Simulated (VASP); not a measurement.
# Gap, carriers and strain in NaH

Aim: the gap of NaH, the masses at its band edges and their response to strain. The start is a cell from a database of measured crystal structures.

Calculated with VASP 6.6.1; PBEsol; plane waves and PAW (Na_pv, H), in the first sound run; inputs show where later runs differ.

## (1) The starting structure

It takes space group Fm-3m (No. 225, cubic). The conventional cell has a = 4.880 Å, b = 4.880 Å, c = 4.880 Å, α = 90.00°, β = 90.00°, γ = 90.00°. Nearest to Na lie 6 H at 2.44 Å. Nearest to H lie 6 Na at 2.44 Å. Farther neighbours are not listed.

## (2) Relaxation of the atoms

The cell is kept as given; the atoms are relaxed first, so that no residual force shifts the band edges.

Contents of INCAR:

```
SYSTEM = NaH
PREC = Accurate
ENCUT = 400
EDIFF = 1E-06
NELM = 100
ISMEAR = 0
SIGMA = 0.02
LREAL = .FALSE.
ALGO = Normal
GGA = PS
NBANDS = 10
LORBIT = 11
LWAVE = .FALSE.
LCHARG = .FALSE.
KPAR = 4
IBRION = 2
NSW = 40
ISIF = 2
EDIFFG = -0.005
```

Contents of POSCAR:

```
NaH
1.0
    0.0000000000      2.4400000000      2.4400000000
    2.4400000000      0.0000000000      2.4400000000
    2.4400000000      2.4400000000      0.0000000000
Na H
1 1
Direct
    0.0000000000      0.0000000000      0.0000000000
    0.5000000000      0.5000000000      0.5000000000
```

Contents of KPOINTS:

```
Automatic mesh
0
Gamma
10 10 10
0 0 0
```

The projector-augmented-wave data sets are Na_pv and H (PBE family, release 64).

Run with:

```sh
> mpirun -np 4 vasp_std
```

What it wrote:

```text
[banner, memory and clock lines left out]
running    4 mpi-ranks, on    1 nodes
 distrk:  each k-point on    1 cores,    4 groups
 distr:  one band on    1 cores,    1 groups

 POSCAR found type information on POSCAR NaH
 POSCAR found :  2 types and       2 ions
|                                                                             |
|               ----> ADVICE to this user running VASP <----                  |
|                                                                             |
|     You enforced a specific xc type in the INCAR file but a different       |
|     [... a line on the potential file left out ...]
|     I HOPE YOU KNOW WHAT YOU ARE DOING!                                     |
|                                                                             |

 LDA part: xc-table for (Slater+PW92), standard interpolation
 POSCAR, INCAR and KPOINTS ok, starting setup
 FFT: planning ... GRIDC
 FFT: planning ... GRID_SOFT
 FFT: planning ... GRID
 WAVECAR not read
 entering main loop
       N       E                     dE             d eps       ncg     rms          rms(c)
DAV:   1     0.266381654241E+02    0.26638E+02   -0.41506E+03   956   0.668E+02
DAV:   2    -0.459827846739E+01   -0.31236E+02   -0.30713E+02   960   0.157E+02
DAV:   3    -0.544198222321E+01   -0.84370E+00   -0.84264E+00  1176   0.284E+01
DAV:   4    -0.544715207417E+01   -0.51699E-02   -0.51693E-02  1078   0.210E+00
DAV:   5    -0.544720513775E+01   -0.53064E-04   -0.53063E-04  1042   0.217E-01    0.286E+00
DAV:   6    -0.515396114015E+01    0.29324E+00   -0.31260E-01  1154   0.344E+00    0.132E+00
DAV:   7    -0.507527877260E+01    0.78682E-01   -0.27723E-01  1042   0.238E+00    0.329E-01
DAV:   8    -0.507786295874E+01   -0.25842E-02   -0.67288E-03  1046   0.103E+00    0.587E-02
DAV:   9    -0.507785032689E+01    0.12632E-04   -0.68228E-04  1142   0.335E-01    0.174E-02
DAV:  10    -0.507784247240E+01    0.78545E-05   -0.35938E-05  1052   0.436E-02    0.293E-03
DAV:  11    -0.507784349385E+01   -0.10214E-05   -0.13164E-06  1080   0.687E-03    0.227E-03
DAV:  12    -0.507784359538E+01   -0.10153E-06   -0.14669E-07   534   0.220E-03
   1 F= -.50778436E+01 E0= -.50778436E+01  d E =-.507784E+01
 curvature:   0.00 expect dE= 0.000E+00 dE for cont linesearch  0.000E+00
 trial: gam= 0.00000 g(F)=  0.385E-63 g(S)=  0.000E+00 ort = 0.000E+00 (trialstep = 0.100E+01)
 search vector abs. value=  0.100E-09
 reached required accuracy - stopping structural energy minimisation
```

The job ended after 3 s (4 MPI ranks of AMD EPYC 7R13 (Zen 3), shared host; peak memory 0.42 GiB).

The logs omit lines about the potential files and the build; timing stands in the text.

OUTCAR, selected parts (step 2):

```text
ion  position               nearest neighbor table
   1  0.000  0.000  0.000-
   2  0.500  0.500  0.500-

  LATTYP: Found a face centered cubic cell.
 ALAT       =     4.8800000000

 Subroutine GETGRP returns: Found 48 space group operations
 (whereof 48 operations were pure point group operations)

The static configuration has the point symmetry O_h .

 Found     47 irreducible k-points:

   k-points           NKPTS =     47   k-points in BZ     NKDIM =     47   number of bands    NBANDS=     10

   dimension x,y,z NGX =    24 NGY =   24 NGZ =   24
   dimension x,y,z NGXF=    48 NGYF=   48 NGZF=   48

   ENCUT  =  400.0 eV  29.40 Ry    5.42 a.u.   5.63  5.63  5.63*2*pi/ulx,y,z

   NELECT =       8.0000    total number of electrons

 k-points in reciprocal lattice and weights: Automatic mesh
   0.00000000  0.00000000  0.00000000       0.001
   0.10000000  0.00000000  0.00000000       0.008
   0.20000000  0.00000000  0.00000000       0.008
   0.30000000  0.00000000  0.00000000       0.008
   0.40000000  0.00000000  0.00000000       0.008
   0.50000000  0.00000000  0.00000000       0.004
   0.10000000  0.10000000  0.00000000       0.006
   0.20000000  0.10000000  0.00000000       0.024
   0.30000000  0.10000000  0.00000000       0.024
[...]
-0.30000000  0.40000000  0.20000000       0.024
  -0.30000000  0.50000000  0.20000000       0.012

 average (electrostatic) potential at core
       1 -48.9353       2 -33.8053

 E-fermi :  -1.0775

 k-point     1 :       0.0000    0.0000    0.0000
  band No.  band energies     occupation
      1     -23.2315      2.00000
      2     -23.2315      2.00000
      3     -23.2315      2.00000
      4      -4.8238      2.00000
      5       8.9782      0.00000
      6      13.9976      0.00000
      7      13.9977      0.00000
      8      13.9977      0.00000
      9      14.8771      0.00000
    ...

 k-point     2 :       0.1000    0.0000    0.0000
  band No.  band energies     occupation
      1     -23.2400      2.00000
      2     -23.2326      2.00000
      3     -23.2326      2.00000
      4      -4.6534      2.00000
      5       8.4209      0.00000
      6      11.8892      0.00000
      7      13.3976      0.00000
      8      13.3976      0.00000
      9      15.6229      0.00000
    ...

 k-point     3 :       0.2000    0.0000    0.0000
  band No.  band energies     occupation
      1     -23.2619      2.00000
      2     -23.2352      2.00000
      3     -23.2352      2.00000
      4      -4.1575      2.00000
      5       6.8051      0.00000
      6      10.3958      0.00000
      7      12.7175      0.00000
      8      12.7175      0.00000
      9      16.0710      0.00000
    ...

  Total       -0.2992057     -0.2992057     -0.2992057      0.0000000     -0.0000000      0.0000000
  in kB      -16.4998877    -16.4998877    -16.4998877      0.0000000     -0.0000000      0.0000000
  external PRESSURE =     -16.4998877 kB  Pullay stress =       0.0000000 kB

  energy-cutoff  :      400.00
  volume of cell :       29.05
      direct lattice vectors                 reciprocal lattice vectors
     0.000000000  2.440000000  2.440000000    -0.204918033  0.204918033  0.204918033
     2.440000000  0.000000000  2.440000000     0.204918033 -0.204918033  0.204918033
     2.440000000  2.440000000  0.000000000     0.204918033  0.204918033 -0.204918033

 POSITION                                       TOTAL-FORCE (eV/Angst)
 -----------------------------------------------------------------------------------
      0.00000      0.00000      0.00000         0.000000     -0.000000      0.000000
      2.44000      2.44000      2.44000        -0.000000      0.000000     -0.000000
 -----------------------------------------------------------------------------------
    total drift:                                0.000000     -0.000000     -0.000000

  FREE ENERGIE OF THE ION-ELECTRON SYSTEM (eV)
  ---------------------------------------------------
  free  energy   TOTEN  =        -5.0778435954 eV

  energy  without entropy=       -5.0778435954  energy(sigma->0) =       -5.07784360

 reached required accuracy - stopping structural energy minimisation

 total charge
# of ion       s       p       d       tot
------------------------------------------
    1        0.060   5.988   0.000   6.047
    2        0.498   0.000   0.000   0.498
--------------------------------------------------
tot          0.557   5.988   0.000   6.546

[... 3 further parts left out ...]
```

CONTCAR:

```
NaH
   1.00000000000000
     0.0000000000000000    2.4399999999999999    2.4399999999999999
     2.4399999999999999    0.0000000000000000    2.4399999999999999
     2.4399999999999999    2.4399999999999999    0.0000000000000000
  Na              H
     1     1
Direct
     0.0000000000000000    0.0000000000000000    0.0000000000000000
     0.5000000000000000    0.5000000000000000    0.5000000000000000
```

The gap is read on the k-mesh alone, so it is an upper bound where the band edges lie off the mesh. The PAW data sets were made with PBE, which is usual practice but a small mismatch for other functionals. The run keeps the 48 symmetry operations of its start, so it cannot find a distortion of lower symmetry.

The forces vanish from the start, and no atom moves.

This step gave:

- SCF cycles: 12
- electrons: 8
- bands: 10
- irreducible k-points: 47
- symmetry operations: 48
- free energy (TOTEN): -5.078 eV
- Fermi energy: -1.077 eV
- pressure: -1.650 GPa
- metallic: no
- valence top at k: -0.3, 0.5, 0.2
- conduction bottom at k: 0.5, 0, 0
- least direct gap at k: 0.5, 0, 0
- gap on the k-mesh: 3.534 eV
- least direct gap on the k-mesh: 4.400 eV

## (3) Bands on a dense mesh

A dense even mesh and a path are solved together, since either alone can miss a band edge.

INCAR: that of step 2 with these lines changed.

```diff
@@ -10,3 +10,3 @@
 GGA = PS
-NBANDS = 10
+NBANDS = 16
 LORBIT = 11
@@ -15,5 +15,2 @@
 KPAR = 4
-IBRION = 2
-NSW = 40
 ISIF = 2
-EDIFFG = -0.005
```

POSCAR is that of step 2.

Contents of KPOINTS:

```
Automatic mesh
0
Gamma
14 14 14
0 0 0
```

Contents of KPOINTS_OPT:

```
Line mode
24
Line-mode
Reciprocal
  0.00000000   0.00000000   0.00000000 GAMMA
  0.50000000   0.00000000   0.50000000 X

  0.50000000   0.00000000   0.50000000 X
  0.50000000   0.25000000   0.75000000 W

  0.50000000   0.25000000   0.75000000 W
  0.37500000   0.37500000   0.75000000 K

  0.37500000   0.37500000   0.75000000 K
  0.00000000   0.00000000   0.00000000 GAMMA

  0.00000000   0.00000000   0.00000000 GAMMA
  0.50000000   0.50000000   0.50000000 L

  0.50000000   0.50000000   0.50000000 L
  0.62500000   0.25000000   0.62500000 U

  0.62500000   0.25000000   0.62500000 U
  0.50000000   0.25000000   0.75000000 W

  0.50000000   0.25000000   0.75000000 W
  0.50000000   0.50000000   0.50000000 L

  0.50000000   0.50000000   0.50000000 L
  0.37500000   0.37500000   0.75000000 K

  0.62500000   0.25000000   0.62500000 U
  0.50000000   0.00000000   0.50000000 X
```

Run with:

```sh
> mpirun -np 4 vasp_std
```

What it wrote:

```text
[banner, memory and clock lines left out]
running    4 mpi-ranks, on    1 nodes
 distrk:  each k-point on    1 cores,    4 groups
 distr:  one band on    1 cores,    1 groups

 POSCAR found type information on POSCAR NaH
 POSCAR found :  2 types and       2 ions
 [... a notice as in an earlier step ...]

 LDA part: xc-table for (Slater+PW92), standard interpolation
 POSCAR, INCAR and KPOINTS ok, starting setup
 FFT: planning ... GRIDC
 FFT: planning ... GRID_SOFT
 FFT: planning ... GRID
 WAVECAR not read
 entering main loop
       N       E                     dE             d eps       ncg     rms          rms(c)
DAV:   1     0.474821846896E+02    0.47482E+02   -0.34994E+03  3392   0.427E+02
DAV:   2    -0.367357115498E+01   -0.51156E+02   -0.49755E+02  3952   0.172E+02
DAV:   3    -0.543864283212E+01   -0.17651E+01   -0.17639E+01  4056   0.268E+01
DAV:   4    -0.544717388116E+01   -0.85310E-02   -0.85309E-02  3928   0.190E+00
DAV:   5    -0.544722781517E+01   -0.53934E-04   -0.53933E-04  4216   0.151E-01    0.286E+00
DAV:   6    -0.515377049429E+01    0.29346E+00   -0.26948E-01  3928   0.215E+00    0.132E+00
DAV:   7    -0.507525438784E+01    0.78516E-01   -0.24756E-01  3856   0.152E+00    0.337E-01
DAV:   8    -0.507793918144E+01   -0.26848E-02   -0.66615E-03  3888   0.666E-01    0.606E-02
DAV:   9    -0.507786798232E+01    0.71199E-04   -0.64252E-04  4096   0.227E-01    0.216E-02
DAV:  10    -0.507786310219E+01    0.48801E-05   -0.46639E-05  3880   0.284E-02    0.260E-03
DAV:  11    -0.507786397145E+01   -0.86926E-06   -0.65419E-07  4000   0.332E-03
   1 F= -.50778640E+01 E0= -.50778640E+01  d E =-.151747E-41
 Start KPOINTS_OPT (optional k-point list driver)
k-point batch [1-104\240]
       N       E                     dE             ncg
DAV:   1    -0.932317596065E+04   -0.30552E+05     3392
DAV:   2    -0.148252171388E+05   -0.55020E+04     3808
DAV:   3    -0.150226066079E+05   -0.19739E+03     4272
DAV:   4    -0.150236243482E+05   -0.10177E+01     3792
DAV:   5    -0.150236311332E+05   -0.67851E-02     4456
DAV:   6    -0.150236312071E+05   -0.73878E-04     3864
DAV:   7    -0.150236312079E+05   -0.80550E-06     3456
[...]
k-point batch [209-240\240]
       N       E                     dE             ncg
DAV:   1     0.174634287345E+05   -0.12404E+05     1032
DAV:   2     0.157248889745E+05   -0.17385E+04     1104
DAV:   3     0.156644547755E+05   -0.60434E+02     1400
DAV:   4     0.156641509088E+05   -0.30387E+00     1216
DAV:   5     0.156641490304E+05   -0.18784E-02     1496
DAV:   6     0.156641490109E+05   -0.19523E-04     1208
DAV:   7     0.156641490107E+05   -0.20003E-06     1208
```

The job ended after 14 s (4 MPI ranks; peak memory 0.56 GiB; 55 s of CPU time).

From OUTCAR (step 3):

```text
The static configuration has the point symmetry O_h .

 Found    104 irreducible k-points:

   k-points           NKPTS =    104   k-points in BZ     NKDIM =    104   number of bands    NBANDS=     16

   NELECT =       8.0000    total number of electrons

 E-fermi :  -1.0048

 k-point     1 :       0.0000    0.0000    0.0000
  band No.  band energies     occupation
      1     -23.2319      2.00000
      2     -23.2319      2.00000
      3     -23.2319      2.00000
      4      -4.8240      2.00000
      5       8.9779      0.00000
      6      13.9975      0.00000
      7      13.9975      0.00000
      8      13.9975      0.00000
      9      14.8770      0.00000
    ...

 k-point     2 :       0.0714    0.0000    0.0000
  band No.  band energies     occupation
      1     -23.2363      2.00000
      2     -23.2325      2.00000
      3     -23.2325      2.00000
      4      -4.7368      2.00000
      5       8.6957      0.00000
      6      12.5169      0.00000
      7      13.6158      0.00000
      8      13.6159      0.00000
      9      15.3422      0.00000
    ...

  Total       -0.3023589     -0.3023589     -0.3023589      0.0000000      0.0000000     -0.0000000
  in kB      -16.6737714    -16.6737714    -16.6737714      0.0000000      0.0000000     -0.0000000
  external PRESSURE =     -16.6737714 kB  Pullay stress =       0.0000000 kB

 POSITION                                       TOTAL-FORCE (eV/Angst)
 -----------------------------------------------------------------------------------
      0.00000      0.00000      0.00000        -0.000000      0.000000     -0.000000
      2.44000      2.44000      2.44000         0.000000     -0.000000      0.000000
 -----------------------------------------------------------------------------------
    total drift:                                0.000000     -0.000000     -0.000000

  FREE ENERGIE OF THE ION-ELECTRON SYSTEM (eV)
  ---------------------------------------------------
  free  energy   TOTEN  =        -5.0778639715 eV

  energy  without entropy=       -5.0778639715  energy(sigma->0) =       -5.07786397

[... 7 parts as in an earlier step ...]

[... 6 further parts left out ...]
```

Numbers from this step:

```
SCF cycles                        : 11
bands                             : 16
irreducible k-points              : 104
Fermi energy                      : -1.005 eV
pressure                          : -1.667 GPa
least gap on mesh and path        : 3.516 eV
least direct gap on mesh and path : 4.4 eV
valence top at k                  : 0.5, 0.25, 0.75
least direct gap at k             : 0.5, 0.5, 0.5
```

The electronic bands at the labelled points (eV, zero at the valence-band top; v1 is the highest filled band, c1 the lowest empty one):

| point | v1 | c1 | c2 | c3 | c4 |
| --- | --- | --- | --- | --- | --- |
| Γ | -3.64 | 10.16 | 15.18 | 15.18 | 15.18 |
| 0.52 of the way | -2.20 | 7.07 | 11.09 | 11.48 | 11.48 |
| X | -0.18 | 4.35 | 9.66 | 10.32 | 10.32 |
| 0.48 of the way | -0.10 | 4.67 | 7.56 | 8.86 | 13.12 |
| W | 0.00 | 5.73 | 5.73 | 8.06 | 15.92 |
| 0.48 of the way | -0.06 | 5.23 | 6.08 | 8.87 | 14.06 |
| K | -0.12 | 5.04 | 6.06 | 10.91 | 11.41 |
| 0.48 of the way | -2.04 | 6.57 | 8.48 | 13.57 | 13.76 |
| Γ | -3.64 | 10.16 | 15.18 | 15.18 | 15.18 |
| 0.48 of the way | -2.70 | 7.20 | 11.24 | 13.69 | 13.69 |
| L | -0.88 | 3.52 | 10.43 | 13.05 | 13.05 |
| 0.48 of the way | -0.61 | 4.05 | 8.02 | 11.98 | 12.89 |
| U | -0.12 | 5.04 | 6.06 | 10.91 | 11.41 |
| 0.48 of the way | -0.07 | 5.20 | 6.09 | 9.02 | 13.81 |
| W | 0.00 | 5.73 | 5.73 | 8.06 | 15.92 |
| 0.48 of the way | -0.47 | 4.35 | 7.38 | 10.50 | 14.56 |
| L | -0.88 | 3.52 | 10.43 | 13.05 | 13.05 |
| 0.48 of the way | -0.61 | 4.05 | 8.02 | 11.98 | 12.89 |
| K | -0.12 | 5.04 | 6.06 | 10.91 | 11.41 |
| jump to U | -0.12 | 5.04 | 6.06 | 10.91 | 11.41 |
| 0.48 of the way | -0.13 | 4.54 | 7.71 | 10.48 | 10.85 |
| X | -0.18 | 4.35 | 9.66 | 10.32 | 10.32 |

Of the projections kept (Na, H), the largest for each band there; the rest of the weight can lie on other orbitals:

| point | v1 | c1 | c2 | c3 | c4 |
| --- | --- | --- | --- | --- | --- |
| Γ | H 0.61 | H 0.73 | - | - | - |
| X | H 0.94 | Na 0.93 | - | Na 0.89 | Na 0.89 |
| W | H 0.95 | Na 0.92 | Na 0.92 | Na 0.96 | Na 0.66 |
| K | H 0.94 | Na 0.93 | Na 0.93 | Na 0.87 | Na 0.85 |
| Γ | H 0.61 | H 0.73 | - | - | - |
| L | H 0.84 | Na 0.95 | H 0.66 | H 1.00 | H 1.00 |

The electronic bands as a text plot (rows in eV, shown from -3.6 to 9.5 only):

```
    9.2 |         ++          + +   +      +    +               +
    8.7 |  +        +  +     + +                   +  +   +
    8.1 |   +      + ++              +      +    ++            +
    7.6 |                                            +     +
    7.0 |    +      +       + +              +
    6.5 |                  + +        +             +       + +
    6.0 |     +      ++++++ +                 ++++++         +
    5.4 |      +     +++ +++           +        ++ +
    4.9 |       +   +   +                     ++    +       +++
    4.3 |        +++                    +   ++       +     +   ++
    3.8 |                                +++          +++++
    3.2 |
    2.7 |
    2.1 |
    1.6 |
    1.0 |
    0.5 |
   -0.1 |        **********                   *******       *****
   -0.6 |       *          *              ****       *******
   -1.2 |      *            *           **
   -1.7 |     *                        *
   -2.3 |    *               **       *
   -2.8 |   *                  *     *
   -3.4 |***                    *****
         Γ       X    W  K        Γ      L     U  W     L   K|U X
```

At this level the gap is 3.52 eV. At -1.7 GPa the cell is away from the equilibrium volume of this level: left free, it would shrink.

(Part 1 of 6 ends here.)

[Lines on the potential files, build, host, timing and source positions are cut from VASP's logs without a mark.]

[Logs are printed without paths, hosts, clocks, repeated set-up lines and the standing remarks that a program may print on its own settings, such as how far it seeks lower states.]

[Hosts, paths, dates, database ids (printed as entryN), source tags and the programs' standing remarks are cut or masked in the printed files.]

[In band tables of VASP the shares of atoms and orbitals are scaled to a sum of 1 inside the atoms' spheres.]
